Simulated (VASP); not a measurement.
## CsLi2BrCl2: molecular dynamics

Wanted: temperature and structure of CsLi2BrCl2 along a short trajectory. The cell is invented: it takes the structure of a Materials Project entry for CsLi2Cl3 (space group 71 there), with some of its atoms replaced by other elements, volume scaled by an estimate. It may not be a known or stable phase.

Method: LDA; plane waves and PAW (Cs_sv, Br, Cl, Li); invented cell, in VASP 6.6.1.

Report form: the programs' logs are mostly left out.

### Step 1. Starting point

The structure is orthorhombic, space group Immm (No. 71). The conventional cell has a = 4.606 Å, b = 5.260 Å, c = 12.453 Å, α = 90.00°, β = 90.00°, γ = 90.00°. Nearest to Cs lie 4 Br at 3.50 Å and 8 Cl at 3.68 to 4.27 Å and 10 Li at 3.83 to 4.24 Å. Br has 2 Li at 2.39 Å and 4 Cs at 3.50 Å nearest. Nearest to Cl lie 4 Li at 2.50 to 2.67 Å and 4 Cs at 3.68 to 4.27 Å. Li has 1 Br at 2.39 Å and 4 Cl at 2.50 to 2.67 Å nearest. It derives from CsLi2Cl3. It takes the structure of a Materials Project entry for CsLi2Cl3 (space group 71 there), with some of its atoms replaced by other elements, volume scaled by an estimate. Farther neighbours and most contacts between anions are not listed.

### Step 2. Relax the host

The later steps need the crystal at this functional's own lattice; a raised cutoff keeps the stress reliable while the cell changes.

Contents of INCAR:

```
SYSTEM = CsLi2BrCl2
PREC = Accurate
ENCUT = 350
EDIFF = 1E-06
NELM = 120
ISMEAR = 0
SIGMA = 0.1
LREAL = .FALSE.
ALGO = Fast
GGA = CA
NBANDS = 22
LORBIT = 11
LWAVE = .FALSE.
LCHARG = .FALSE.
KPAR = 4
IBRION = 2
NSW = 40
ISIF = 3
EDIFFG = -0.02
POTIM = 0.4
MAXMIX = 40
```

Contents of POSCAR:

```
CsLi2BrCl2
1.0
   -2.3029700000      2.6302320000      6.2263880000
    2.3029700000     -2.6302320000      6.2263880000
    2.3029700000      2.6302320000     -6.2263880000
Cs Br Cl Li
1 1 2 2
Direct
    0.5000000000      0.5000000000      0.0000000000
    0.0000000000      0.0000000000      0.0000000000
    0.2699449200      0.7699449200      0.5000000000
    0.7300550800      0.2300550800      0.5000000000
    0.8077430000      0.8077430000      0.0000000000
    0.1922570000      0.1922570000      0.0000000000
```

Contents of KPOINTS:

```
Automatic mesh
0
Gamma
6 6 6
0 0 0
```

Potentials, in the order of the species: Cs_sv, Br, Cl and Li (LDA family, release 64).

Run with:

```sh
$ mpirun -np 4 vasp_std
```

It took 12 min on 4 MPI ranks of Intel Xeon 6975P-C (Granite Rapids), shared host; peak memory 1.3 GiB.

The gap is read on the k-mesh alone, so it is an upper bound where the band edges lie off the mesh. The run keeps the 8 symmetry operations of its start, so it cannot find a distortion of lower symmetry.

Step by step:

```tsv
step	energy less that of the first step (eV)	largest force (eV/Å)	pressure (GPa)	volume (Å³)
1	0.0000	0.3714	-1.38	150.86
2	-0.0459	0.3181	-0.89	147.10
3	-0.0691	0.1819	0.81	138.92
4	-0.0749	0.2281	0.22	141.48
5	-0.0749	0.2248	0.28	141.29
6	-0.0814	0.1711	0.14	141.66
7	-0.0910	0.0756	-0.10	142.76
8	-0.0913	0.0718	-0.15	142.97
9	-0.0936	0.0576	-0.03	142.30
10	-0.0946	0.0447	0.07	141.67
11	-0.0947	0.0451	0.09	141.53
12	-0.0952	0.0310	0.00	141.96
13	-0.0952	0.0228	-0.08	142.24
14	-0.0957	0.0155	-0.07	142.18
15	-0.0967	0.0084	-0.01	142.00
16	-0.0969	0.0198	0.23	141.63
17	-0.0967	0.0178	0.03	141.81
18	-0.0967	0.0073	0.02	141.95
```

```tsv
conventional cell, symmetrised	before	after	change
a (Å)	4.606	4.435	-3.7 %
b (Å)	5.260	5.168	-1.8 %
c (Å)	12.453	12.384	-0.5 %
volume (Å³/atom)	25.14	23.66	-5.9 %
```

The atoms that moved most (Å, as changes of fractional coordinates times the final cell):

```tsv
atom	dx	dy	dz	length
Li6	0.000	0.000	0.108	0.108
Li5	0.000	0.000	-0.108	0.108
Cl3	0.000	0.000	0.073	0.073
Cl4	0.000	0.000	-0.073	0.073
```

Final coordinates:

```xyz
6
Lattice="-2.2177 2.5842 6.1922 2.2177 -2.5842 6.1922 2.2177 2.5842 -6.1922" Properties=species:S:1:pos:R:3 pbc="T T T"
Cs    0.0000    0.0000    6.1922
Br    0.0000    0.0000    0.0000
Cl    2.2177    0.0000    3.4163
Cl    0.0000    2.5842    2.7759
Li    0.0000    0.0000    9.8958
Li    0.0000    0.0000    2.4887
```

Numbers from this step:

```yaml
electronic_cycles: 247
electrons: 32
free_energy_toten: -22.72 eV
fermi_energy: 0.6886 eV
labelled_metallic_from_the_levels_on_this_mesh: no
gap_on_the_k_mesh: 4.928 eV
least_direct_gap_on_the_k_mesh: 4.928 eV
```

The run ended after 18 ionic steps, 0.097 eV below its first step, once forces and stress met EDIFFG = -0.02.

### Step 3. Molecular dynamics

System of this step: CsLi2BrCl2. Symmetry: Immm, No. 71, orthorhombic system. Conventional cell: a = 4.435 Å, b = 5.168 Å, c = 12.384 Å, α = 90.00°, β = 90.00°, γ = 90.00°. Cs has 4 Br at 3.41 Å and 8 Cl at 3.55 to 4.28 Å and 10 Li at 3.70 to 4.22 Å nearest. Br has 2 Li at 2.49 Å and 4 Cs at 3.41 Å nearest. Nearest to Cl lie 4 Li at 2.40 to 2.60 Å and 4 Cs at 3.55 to 4.28 Å. Nearest to Li lie 4 Cl at 2.40 to 2.60 Å and 1 Br at 2.49 Å. it takes the structure of a Materials Project entry for CsLi2Cl3 (space group 71 there), with some of its atoms replaced by other elements, volume scaled by an estimate. Farther neighbours and most contacts between anions are not listed.

Few k-points, a looser threshold and, at fixed cell, a modest cutoff make many steps affordable, at some cost in the accuracy of forces and more in that of pressure. The electronic smearing is set to the highest ionic temperature of the stage, and to no less than 300 K.

Contents of INCAR:

```
SYSTEM = CsLi2BrCl2
PREC = Normal
ENCUT = 230
EDIFF = 1E-04
NELM = 120
ISMEAR = -1
SIGMA = 0.0259
LREAL = Auto
ALGO = VeryFast
GGA = CA
NBANDS = 88
LWAVE = .FALSE.
LCHARG = .FALSE.
NCORE = 4
IBRION = 0
NSW = 200
POTIM = 1
TEBEG = 300
TEEND = 300
ISYM = 0
ISIF = 2
NELMIN = 4
MAXMIX = 40
NBLOCK = 1
RANDOM_SEED = 264467 0 0
NWRITE = 1
MDALGO = 1
ANDERSEN_PROB = 0.1
```

Contents of POSCAR:

```
CsLi2BrCl2
1.0
   -2.2176940155      2.5841741546      6.1922281179
    4.4353880310     -5.1683483092     12.3844562358
    4.4353880310      5.1683483092    -12.3844562358
Cs Br Cl Li
4 4 8 8
Direct
    0.5000000000      0.2500000000      0.0000000000
    0.5000000000      0.2500000000      0.5000000000
    0.5000000000      0.7500000000      0.0000000000
    0.5000000000      0.7500000000      0.5000000000
    0.0000000000      0.0000000000      0.0000000000
    0.0000000000      0.0000000000      0.5000000000
    0.0000000000      0.5000000000      0.0000000000
    0.0000000000      0.5000000000      0.5000000000
    0.2758527220      0.3879263610      0.2500000000
    0.2758527220      0.3879263610      0.7500000000
    0.2758527220      0.8879263610      0.2500000000
    0.2758527220      0.8879263610      0.7500000000
    0.7241472780      0.1120736390      0.2500000000
    0.7241472780      0.1120736390      0.7500000000
    0.7241472780      0.6120736390      0.2500000000
    0.7241472780      0.6120736390      0.7500000000
    0.7990480144      0.3995240072      0.0000000000
    0.7990480144      0.3995240072      0.5000000000
    0.7990480144      0.8995240072      0.0000000000
    0.7990480144      0.8995240072      0.5000000000
    0.2009519856      0.1004759928      0.0000000000
    0.2009519856      0.1004759928      0.5000000000
    0.2009519856      0.6004759928      0.0000000000
    0.2009519856      0.6004759928      0.5000000000
```

Contents of KPOINTS:

```
Automatic mesh
0
Gamma
1 1 1
0 0 0
```

Run with:

```sh
$ mpirun -np 4 vasp_gam
```

Wall time 5.6 min (4 MPI ranks); peak memory 0.61 GiB; 15 min of CPU time.

The trajectory, sampled:

```tsv
time (fs)	T (K)	potential (meV/atom)
1.0	300	0.0
14.0	348	5.6
28.0	394	12.1
41.0	218	15.5
54.0	239	16.9
67.0	235	19.3
81.0	286	22.2
94.0	274	22.6
107.0	305	22.4
120.0	337	24.5
134.0	208	24.9
147.0	327	24.4
160.0	307	27.8
173.0	238	31.0
187.0	198	32.9
200.0	265	39.3
```

Mean square displacement at the end: Cs 0.017 Å², Br 0.028 Å², Cl 0.050 Å², Li 0.079 Å².

Positions (Å) and forces (eV/Å) at 200.0 fs:

```xyz
24
Lattice="-2.218 2.584 6.192 4.435 -5.168 12.384 4.435 5.168 -12.384" Properties=species:S:1:pos:R:3:forces:R:3 pbc="T T T"
Cs    0.044    0.102    6.213    0.082   -0.032   -0.212
Cs    2.258    2.489    0.112   -0.340    0.007   -0.442
Cs    6.566    2.568    0.060    0.483    0.374    0.045
Cs    4.314   -0.067    6.208    0.500    0.023    0.061
Br    2.250    7.654   -6.124   -0.303    0.284   -0.261
Br    0.072    5.217   -0.120   -0.021   -0.119   -0.190
Br    4.318    5.161   -0.049    0.087   -0.006    0.127
Br    4.644    0.062   -0.108   -0.451   -0.407    0.037
Cl    2.361    0.073    3.594   -0.645    0.007   -0.267
Cl    4.432    2.498   -2.760    0.258    0.087   -0.101
Cl    4.184   -2.514    9.736    0.400   -0.208   -0.184
Cl    6.591    0.049    3.367    0.198   -0.037    0.038
Cl   -0.083    2.572    2.724    0.160    0.292    0.093
Cl    2.475    5.136   -3.530   -0.519   -0.070    0.128
Cl    2.304    0.199    8.959   -0.316   -0.583   -0.090
Cl    4.359    2.462    2.482    0.288    0.355    0.200
Li    0.120    0.210    9.827   -0.077   -0.052    0.243
Li    2.414    2.691    3.562   -0.483   -0.035    0.380
Li    6.218    2.837    3.699    0.600   -0.260    0.261
Li    4.546   -0.121    9.708    0.126    0.280    0.296
Li    0.023    0.193    2.518   -0.153   -0.103    0.025
Li    2.400    2.512   -3.956   -0.040    0.004    0.362
Li    2.177   -2.425    8.721   -0.282    0.058   -0.303
Li    4.339   -0.036    2.501    0.465    0.097   -0.246
```

This step gave:

| Property | Result |
| --- | --- |
| electronic cycles | 855 |
| electrons | 128 |
| mean temperature over the second half | 270.3 K |
| mean potential energy over the second half | -3.736 eV/atom |

Second half of the stage. Table of pair distribution g(r) by r; read off at these points:

```tsv
r (Å)	Cl-Cl	Cl-Li	Cl-Cs	Li-Li	Li-Cs	Cs-Cs
0.04	0	0	0	0	0	0
0.30	0	0	0	0	0	0
0.64	0	0	0	0	0	0
0.90	0	0	0	0	0	0
1.24	0	0	0	0	0	0
1.50	0	0	0	0	0	0
1.84	0	0	0	0	0	0
2.10	0	0	0	0	0	0
2.44	0	8.04	0	0	0	0
2.70	0	2.19	0	0	0	0
2.96	0	1.02	0	0	0	0
3.30	2.40	0	2.62	0.578	0	0
3.39	6.04	0	1.82	0.761	0	0
3.56	3.90	0	7.35	4.59	2.03	0
3.90	0	0	0	1.53	3.22	0
4.16	0.561	0	1.54	0.252	6.39	0
4.24	1.80	0	3.74	0.431	6.05	0.215
4.50	0.55	0	1.70	1.15	1.27	3.64
4.59	1.31	0.127	0.115	0.507	0.369	2.12
4.76	0	0.31	0	0.578	0	0
5.10	0.95	1.49	0	0.95	0	3.06
5.36	1.22	0.802	0	0.878	0.152	1.01
5.70	0	2.36	0	0	1.95	0
5.96	0	1.27	0.737	0	0.942	0
```

From every step, with the plain mean of all displacements taken off; figures from the saved frames alone differ a little. Mean square displacement against time:

```tsv
time (fs)	Cs (Å²)	Br (Å²)	Cl (Å²)	Li (Å²)
10	6.0e-4	9.0e-4	0.0016	0.0083
20	0.002	0.0019	0.006	0.0238
30	0.004	0.0028	0.0129	0.0302
40	0.0054	0.0054	0.0199	0.0309
50	0.0065	0.007	0.0222	0.0315
60	0.0083	0.0072	0.0208	0.0287
70	0.0103	0.0078	0.0234	0.035
80	0.0124	0.0092	0.0234	0.0373
90	0.0124	0.0094	0.026	0.028
100	0.0101	0.0087	0.0263	0.0271
110	0.0086	0.0093	0.0246	0.0379
120	0.007	0.0133	0.0256	0.051
130	0.0082	0.017	0.0273	0.0602
140	0.0115	0.0189	0.0269	0.0601
150	0.0136	0.018	0.0283	0.0576
160	0.017	0.0208	0.0342	0.06
170	0.0186	0.0233	0.0401	0.0614
180	0.021	0.0263	0.0435	0.0586
190	0.0229	0.0285	0.0483	0.0584
```

### Step 4. Summary of results

| Quantity | Value |
| --- | --- |
| stage 1 (andersen, 300 to 300 K) | mean temperature over the second half 270 K |

**Reading.** Over the second half of the last stage the temperature averages 270 K, against a target of 300 K at its end. The stage lasts 199 fs, and over its second half the mean square displacements average 0.014 Å² for Cs, 0.019 Å² for Br, 0.034 Å² for Cl and 0.055 Å² for Li. In the last stage some displacements still grow at the end, so the places and amplitudes are not settled. The run is short and the cell small, so averages carry sampling noise and a crystal can overheat past its melting point. The mean temperature lies 10 % under its target: the short run had not settled, so its averages are not those of equilibrium. Pair distances beyond half the cell's width count periodic images.

[Lines on the potential files, build, host, timing and source positions are cut from VASP's logs without a mark.]

[Logs are printed without paths, hosts, clocks, repeated set-up lines and the standing remarks that a program may print on its own settings, such as how far it seeks lower states.]

[Hosts, paths, dates, database ids (printed as entryN), source tags and the programs' standing remarks are cut or masked in the printed files.]

[Runs that stopped without an error message from VASP are left out.]
